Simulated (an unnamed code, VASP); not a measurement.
# Cross-check of Cr2CoO4 (Cochromite) between VASP and the unnamed code

One calculation is typed for both programs; each brings its own data sets and cutoff. How far apart do they land?

Main program and level: unnamed code; plane waves, with VASP 6.6.1 beside it; single point at PBE, DFT+U.

In doubt: warnings of the run leave room for a lower electronic state, so energies may not be the lowest and differences between runs may mislead.

## 1. The structure

The structure is cubic, space group Fd-3m (No. 227). Conventional cell: a = 8.335 Å, b = 8.335 Å, c = 8.335 Å, α = 90.00°, β = 90.00°, γ = 90.00°. Cr has 6 O at 2.00 Å nearest. Nearest to Co lie 4 O at 1.96 Å. Nearest to O lie 1 Co at 1.96 Å and 3 Cr at 2.00 Å. Farther neighbours and most contacts between anions are not listed.

Coordinates:

```
Cr Co O
1.0
     0.00000    4.16730    4.16730
     4.16730    0.00000    4.16730
     4.16730    4.16730    0.00000
Cr Co O
4 2 8
Direct
  0.12500 0.12500 0.12500
  0.62500 0.12500 0.12500
  0.12500 0.12500 0.62500
  0.12500 0.62500 0.12500
  0.75000 0.75000 0.75000
  0.50000 0.50000 0.50000
  0.88600 0.88600 0.88600
  0.90800 0.36400 0.36400
  0.88600 0.88600 0.34200
  0.36400 0.90800 0.36400
  0.34200 0.88600 0.88600
  0.36400 0.36400 0.36400
  0.88600 0.34200 0.88600
  0.36400 0.36400 0.90800
```

## 2. VASP: single point, PBE, DFT+U

A single point gives forces, pressure and levels at one fixed geometry, so differences don't come from the geometry; what else differs is listed under the comparison.

Lines of VASP's logs that name or quote its potential files are left out.

The input, INCAR:

```
SYSTEM = Cr2CoO4
PREC = Normal
ENCUT = 480
EDIFF = 1E-06
NELM = 150
ISMEAR = -1
SIGMA = 0.05
LREAL = .FALSE.
ALGO = Normal
GGA = PE
NBANDS = 79
ISPIN = 2
MAGMOM = 3 3 -3 -3 3 3 0 0 0 0 0 0 0 0
LDAU = .TRUE.
LDAUTYPE = 2
LDAUL = 2 2 -1
LDAUU = 3.5 3.5 0
LDAUJ = 0 0 0
LDAUPRINT = 1
LASPH = .TRUE.
LMAXMIX = 4
LORBIT = 11
LWAVE = .FALSE.
LCHARG = .FALSE.
KPAR = 4
AMIX = 0.2
BMIX = 1E-04
AMIX_MAG = 0.8
BMIX_MAG = 1E-04
```

The input, POSCAR:

```
Cr2CoO4
1.0
    0.0000000000      4.1673000000      4.1673000000
    4.1673000000      0.0000000000      4.1673000000
    4.1673000000      4.1673000000      0.0000000000
Cr Co O
4 2 8
Direct
    0.1250000000      0.1250000000      0.1250000000
    0.6250000000      0.1250000000      0.1250000000
    0.1250000000      0.1250000000      0.6250000000
    0.1250000000      0.6250000000      0.1250000000
    0.7500000000      0.7500000000      0.7500000000
    0.5000000000      0.5000000000      0.5000000000
    0.8860000000      0.8860000000      0.8860000000
    0.9080000000      0.3640000000      0.3640000000
    0.8860000000      0.8860000000      0.3420000000
    0.3640000000      0.9080000000      0.3640000000
    0.3420000000      0.8860000000      0.8860000000
    0.3640000000      0.3640000000      0.3640000000
    0.8860000000      0.3420000000      0.8860000000
    0.3640000000      0.3640000000      0.9080000000
```

The input, KPOINTS:

```
Automatic mesh
0
Gamma
6 6 6
0 0 0
```

Potentials, in the order of the species: Cr_pv, Co and O (PBE family, release 64).

Launch:

```console
> mpirun -np 4 vasp_std
```

Numbers of over 12 decimals in the logs are rounded to 6 here.

Output:

```text
[banner, memory and clock lines left out]
running    4 mpi-ranks, on    1 nodes
 distrk:  each k-point on    1 cores,    4 groups
 distr:  one band on    1 cores,    1 groups

 POSCAR found type information on POSCAR CrCoO
 POSCAR found :  3 types and      14 ions
 LDA part: xc-table for (Slater+PW92), standard interpolation
 POSCAR, INCAR and KPOINTS ok, starting setup
 FFT: planning ... GRIDC
 FFT: planning ... GRID_SOFT
 FFT: planning ... GRID
 WAVECAR not read
 entering main loop
       N       E                     dE             d eps       ncg     rms          rms(c)
DAV:   1     0.155454100817E+04    0.15545E+04   -0.55087E+04 14584   0.161E+03
DAV:   2     0.117415267051E+03   -0.14371E+04   -0.13179E+04 14675   0.491E+02
DAV:   3    -0.105727964050E+03   -0.22314E+03   -0.21003E+03 16101   0.201E+02
DAV:   4    -0.118605110706E+03   -0.12877E+02   -0.12641E+02 16400   0.492E+01
DAV:   5    -0.118961221119E+03   -0.35611E+00   -0.35517E+00 19094   0.853E+00    0.491E+01
DAV:   6    -0.102271984819E+03    0.16689E+02   -0.59000E+01 20205   0.497E+01    0.332E+01
DAV:   7    -0.103944014613E+03   -0.16720E+01   -0.16972E+01 20365   0.265E+01    0.239E+01
DAV:   8    -0.104319704281E+03   -0.37569E+00   -0.21987E+00 18594   0.112E+01    0.199E+01
DAV:   9    -0.104730813000E+03   -0.41111E+00   -0.46982E-01 18254   0.383E+00    0.926E+00
DAV:  10    -0.104899526084E+03   -0.16871E+00   -0.23035E-01 17979   0.358E+00    0.184E+00
DAV:  11    -0.104908032776E+03   -0.85067E-02   -0.43910E-02 16586   0.121E+00    0.854E-01
DAV:  12    -0.104906137776E+03    0.18950E-02   -0.14620E-02 17511   0.638E-01    0.502E-01
DAV:  13    -0.104907685075E+03   -0.15473E-02   -0.30891E-03 19592   0.447E-01    0.212E-01
DAV:  14    -0.104907731101E+03   -0.46025E-04   -0.55668E-04 16888   0.116E-01    0.136E-01
DAV:  15    -0.104907862059E+03   -0.13096E-03   -0.17751E-04 18639   0.104E-01    0.480E-02
DAV:  16    -0.104907867778E+03   -0.57190E-05   -0.77859E-05 18150   0.674E-02    0.214E-02
DAV:  17    -0.104907870333E+03   -0.25546E-05   -0.10840E-05 17550   0.205E-02    0.138E-02
DAV:  18    -0.104907872319E+03   -0.19866E-05   -0.34059E-06 13843   0.122E-02    0.909E-03
DAV:  19    -0.104907874407E+03   -0.20872E-05   -0.29790E-06 11815   0.126E-02    0.503E-03
DAV:  20    -0.104907874577E+03   -0.17056E-06   -0.81760E-07  9927   0.520E-03
   1 F= -.10490787E+03 E0= -.10490787E+03  d E =-.538210E-11  mag=     6.0000
```

From OUTCAR (step 2):

```text
ion  position               nearest neighbor table
   1  0.125  0.125  0.125-   8 2.00  10 2.00  11 2.00  13 2.00   9 2.00  14 2.00   2 2.95   3 2.95
                             4 2.95   3 2.95   4 2.95   2 2.95
   2  0.625  0.125  0.125-   7 2.00  12 2.00  10 2.00   9 2.00  13 2.00  14 2.00   1 2.95   3 2.95
                             4 2.95   1 2.95   3 2.95   4 2.95
   3  0.125  0.125  0.625-   7 2.00  12 2.00  10 2.00  11 2.00   8 2.00  13 2.00   1 2.95   1 2.95
                             2 2.95   4 2.95   4 2.95   2 2.95
   4  0.125  0.625  0.125-   7 2.00  12 2.00   9 2.00  11 2.00   8 2.00  14 2.00   1 2.95   3 2.95
                             1 2.95   2 2.95   3 2.95   2 2.95
   5  0.750  0.750  0.750-   9 1.96  11 1.96  13 1.96   7 1.96
   6  0.500  0.500  0.500-   8 1.96  10 1.96  14 1.96  12 1.96
   7  0.886  0.886  0.886-   5 1.96   3 2.00   4 2.00   2 2.00
   8  0.908  0.364  0.364-   6 1.96   1 2.00   4 2.00   3 2.00
   9  0.886  0.886  0.342-   5 1.96   1 2.00   4 2.00   2 2.00
  10  0.364  0.908  0.364-   6 1.96   1 2.00   3 2.00   2 2.00
  11  0.342  0.886  0.886-   5 1.96   1 2.00   4 2.00   3 2.00
  12  0.364  0.364  0.364-   6 1.96   3 2.00   4 2.00   2 2.00
  13  0.886  0.342  0.886-   5 1.96   1 2.00   3 2.00   2 2.00
  14  0.364  0.364  0.908-   6 1.96   1 2.00   4 2.00   2 2.00

  LATTYP: Found a face centered cubic cell.
 ALAT       =     8.3346000000

 Subroutine GETGRP returns: Found 48 space group operations
 (whereof 24 operations were pure point group operations)

The static configuration has the point symmetry T_d .
 The point group associated with its full space group is O_h .

 Found     46 irreducible k-points:

   k-points           NKPTS =     46   k-points in BZ     NKDIM =     46   number of bands    NBANDS=     79

   dimension x,y,z NGX =    32 NGY =   32 NGZ =   32
   dimension x,y,z NGXF=    64 NGYF=   64 NGZF=   64

   ENCUT  =  480.0 eV  35.28 Ry    5.94 a.u.  10.53 10.53 10.53*2*pi/ulx,y,z

   NELECT =     114.0000    total number of electrons

 k-points in reciprocal lattice and weights: Automatic mesh
   0.00000000  0.00000000  0.00000000       0.005
   0.16666667  0.00000000  0.00000000       0.019
   0.00000000  0.16666667  0.00000000       0.019
   0.33333333  0.00000000  0.00000000       0.019
   0.00000000  0.33333333  0.00000000       0.019
   0.50000000  0.00000000  0.00000000       0.009
   0.00000000  0.50000000  0.00000000       0.009
   0.16666667  0.16666667  0.00000000       0.019
   0.00000000  0.16666667  0.16666667       0.009
[...]
0.16666667 -0.33333333  0.50000000       0.019
   0.50000000  0.16666667 -0.33333333       0.019

atom =   1  type =  1  l = 2

 onsite density matrix

spin component  1

  0.9494  0.0014  0.0197  0.0014  0.0009
  0.0014  0.9519 -0.0059  0.0014  0.0102
  0.0197 -0.0059  0.3088 -0.0106 -0.0050
  0.0014  0.0014 -0.0106  0.9494 -0.0166
  0.0009  0.0102 -0.0050 -0.0166  0.3146

spin component  2

  0.0475 -0.0012 -0.0045 -0.0005 -0.0002
 -0.0012  0.0484  0.0035 -0.0012 -0.0061
 -0.0045  0.0035  0.2229  0.0024  0.0026
 -0.0005 -0.0012  0.0024  0.0475  0.0038
 -0.0002 -0.0061  0.0026  0.0038  0.2198

 occupancies and eigenvectors

[...]
o =  0.9886  v = -0.7071  0.0000 -0.0000  0.7071 -0.0000  0.0000  0.0000  0.0000  0.0000  0.0000      0.0000  0.0000  0.0000  0.0000  0.0000  0.0000  0.0000  0.0000  0.0000  0.0000

 average (electrostatic) potential at core
       1 -70.2007       2 -70.2007       3 -70.2509       4 -70.2509       5 -82.3374
       6 -82.3374       7 -68.9963       8 -68.9963       9 -68.9773      10 -68.9773
      11 -68.9963      12 -68.9963      13 -68.9773      14 -68.9773

 E-fermi :   6.7404

 spin component 1
 k-point     1 :       0.0000    0.0000    0.0000
  band No.  band energies     occupation
    ...
     56       4.7808      1.00000
     57       4.7950      1.00000
     58       5.0144      1.00000
     59       5.0177      1.00000
     60       5.0190      1.00000
     61       9.2490      0.00000
     62       9.3368      0.00000
     63       9.4098      0.00000
     64       9.4279      0.00000
     65       9.6148      0.00000
    ...

 k-point     2 :       0.1667    0.0000    0.0000
  band No.  band energies     occupation
    ...
     56       4.6864      1.00000
     57       4.7804      1.00000
     58       4.9958      1.00000
     59       5.0895      1.00000
     60       5.0898      1.00000
     61       9.1943      0.00000
     62       9.3307      0.00000
     63       9.4007      0.00000
     64       9.5183      0.00000
     65       9.5478      0.00000
    ...

 k-point     3 :       0.0000    0.1667    0.0000
  band No.  band energies     occupation
    ...
     56       4.7227      1.00000
     57       4.7516      1.00000
     58       5.0332      1.00000
     59       5.0980      1.00000
     60       5.1542      1.00000
     61       9.2935      0.00000
     62       9.3195      0.00000
     63       9.3828      0.00000
     64       9.5265      0.00000
     65       9.5602      0.00000
    ...

 k-point     4 :       0.3333    0.0000    0.0000
  band No.  band energies     occupation
    ...
     56       4.6944      1.00000
     57       4.9219      1.00000
     58       5.0082      1.00000
     59       5.1374      1.00000
     60       5.1823      1.00000
     61       9.0991      0.00000
     62       9.2997      0.00000
     63       9.3576      0.00000
     64       9.4017      0.00000
     65       9.5770      0.00000
    ...

 k-point     5 :       0.0000    0.3333    0.0000
  band No.  band energies     occupation
    ...
     56       4.7082      1.00000
     57       4.7118      1.00000
     58       5.0818      1.00000
     59       5.1807      1.00000
     60       5.2342      1.00000
     61       9.1669      0.00000
     62       9.3374      0.00000
     63       9.3713      0.00000
     64       9.5071      0.00000
     65       9.8041      0.00000
    ...

 k-point     6 :       0.5000    0.0000    0.0000
  band No.  band energies     occupation
    ...
     56       4.7856      1.00000
     57       4.9161      1.00000
     58       5.1293      1.00000
     59       5.1444      1.00000
     60       5.1605      1.00000
     61       9.0603      0.00000
     62       9.3107      0.00000
     63       9.3111      0.00000
     64       9.3426      0.00000
     65       9.5728      0.00000
    ...

  Total        8.0176645      8.1720151      8.1720151      0.0000000      0.0458952      0.0000000
  in kB       88.7491428     90.4576813     90.4576813      0.0000000      0.5080231      0.0000000
  external PRESSURE =      89.8881685 kB  Pullay stress =       0.0000000 kB

  energy-cutoff  :      480.00
  volume of cell :      144.74
      direct lattice vectors                 reciprocal lattice vectors
     0.000000000  4.167300000  4.167300000    -0.119981763  0.119981763  0.119981763
     4.167300000  0.000000000  4.167300000     0.119981763 -0.119981763  0.119981763
     4.167300000  4.167300000  0.000000000     0.119981763  0.119981763 -0.119981763

 POSITION                                       TOTAL-FORCE (eV/Angst)
 -----------------------------------------------------------------------------------
      1.04183      1.04183      1.04183         0.000000     -0.000000      0.000000
      1.04183      3.12548      3.12548         0.000000     -0.000000      0.000000
      3.12548      3.12548      1.04183         0.000000     -0.000000      0.000000
      3.12548      1.04183      3.12548         0.000000     -0.000000      0.000000
      6.25095      6.25095      6.25095         0.041800     -0.000000      0.000000
      4.16730      4.16730      4.16730        -0.041800     -0.000000     -0.000000
      7.38446      7.38446      7.38446        -0.242051     -0.115064     -0.115064
      3.03379      5.30081      5.30081         0.242051     -0.115064     -0.115064
      5.11744      5.11744      7.38446         0.141365      0.142624     -0.142624
      5.30081      3.03379      5.30081        -0.141365      0.142624     -0.142624
      7.38446      5.11744      5.11744        -0.242051      0.115064      0.115064
      3.03379      3.03379      3.03379         0.242051      0.115064      0.115064
      5.11744      7.38446      5.11744         0.141365     -0.142624      0.142624
      5.30081      5.30081      3.03379        -0.141365     -0.142624      0.142624
 -----------------------------------------------------------------------------------
    total drift:                               -0.000000     -0.000000      0.000000

  FREE ENERGIE OF THE ION-ELECTRON SYSTEM (eV)
  ---------------------------------------------------
  free  energy   TOTEN  =      -104.9078745772 eV

  energy  without entropy=     -104.9078745772  energy(sigma->0) =     -104.90787458

 total charge
# of ion       s       p       d       tot
------------------------------------------
    1        0.306   6.359   4.029  10.693
    2        0.306   6.359   4.029  10.693
    3        0.306   6.359   4.027  10.692
    4        0.306   6.359   4.027  10.692
    5        0.343   0.424   7.142   7.910
    6        0.343   0.424   7.142   7.910
    7        1.557   3.521   0.000   5.078
    8        1.557   3.521   0.000   5.078
    9        1.557   3.522   0.000   5.079
   10        1.557   3.522   0.000   5.079
   11        1.557   3.521   0.000   5.078
   12        1.557   3.521   0.000   5.078
   13        1.557   3.522   0.000   5.079
   14        1.557   3.522   0.000   5.079
--------------------------------------------------
tot         14.367  54.455  30.397  99.219

 magnetization (x)
# of ion       s       p       d       tot
------------------------------------------
    1        0.022   0.031   2.882   2.935
    2        0.022   0.031   2.882   2.935
    3       -0.018  -0.024  -2.822  -2.863
    4       -0.018  -0.024  -2.822  -2.863
    5        0.015   0.045   2.631   2.691
    6        0.015   0.045   2.631   2.691
    7        0.005   0.038   0.000   0.043
    8        0.005   0.038   0.000   0.043
    9        0.003   0.026   0.000   0.029
   10        0.003   0.026   0.000   0.029
   11        0.005   0.038   0.000   0.043
   12        0.005   0.038   0.000   0.043
   13        0.003   0.026   0.000   0.029
   14        0.003   0.026   0.000   0.029
--------------------------------------------------
tot          0.070   0.363   5.382   5.815

[... 6 further parts left out ...]
```

The magnetic state follows from one typed start and may not be the lowest. The gap is read on the k-mesh alone, so it is an upper bound where the band edges lie off the mesh.

(Part 1 of 2 ends here.)

[Lines on the potential files, build, host, timing and source positions are cut from VASP's logs without a mark.]

[Logs are printed without paths, hosts, clocks, repeated set-up lines and the standing remarks that a program may print on its own settings, such as how far it seeks lower states.]

[Hosts, paths, dates, database ids (printed as entryN), source tags and the programs' standing remarks are cut or masked in the printed files.]
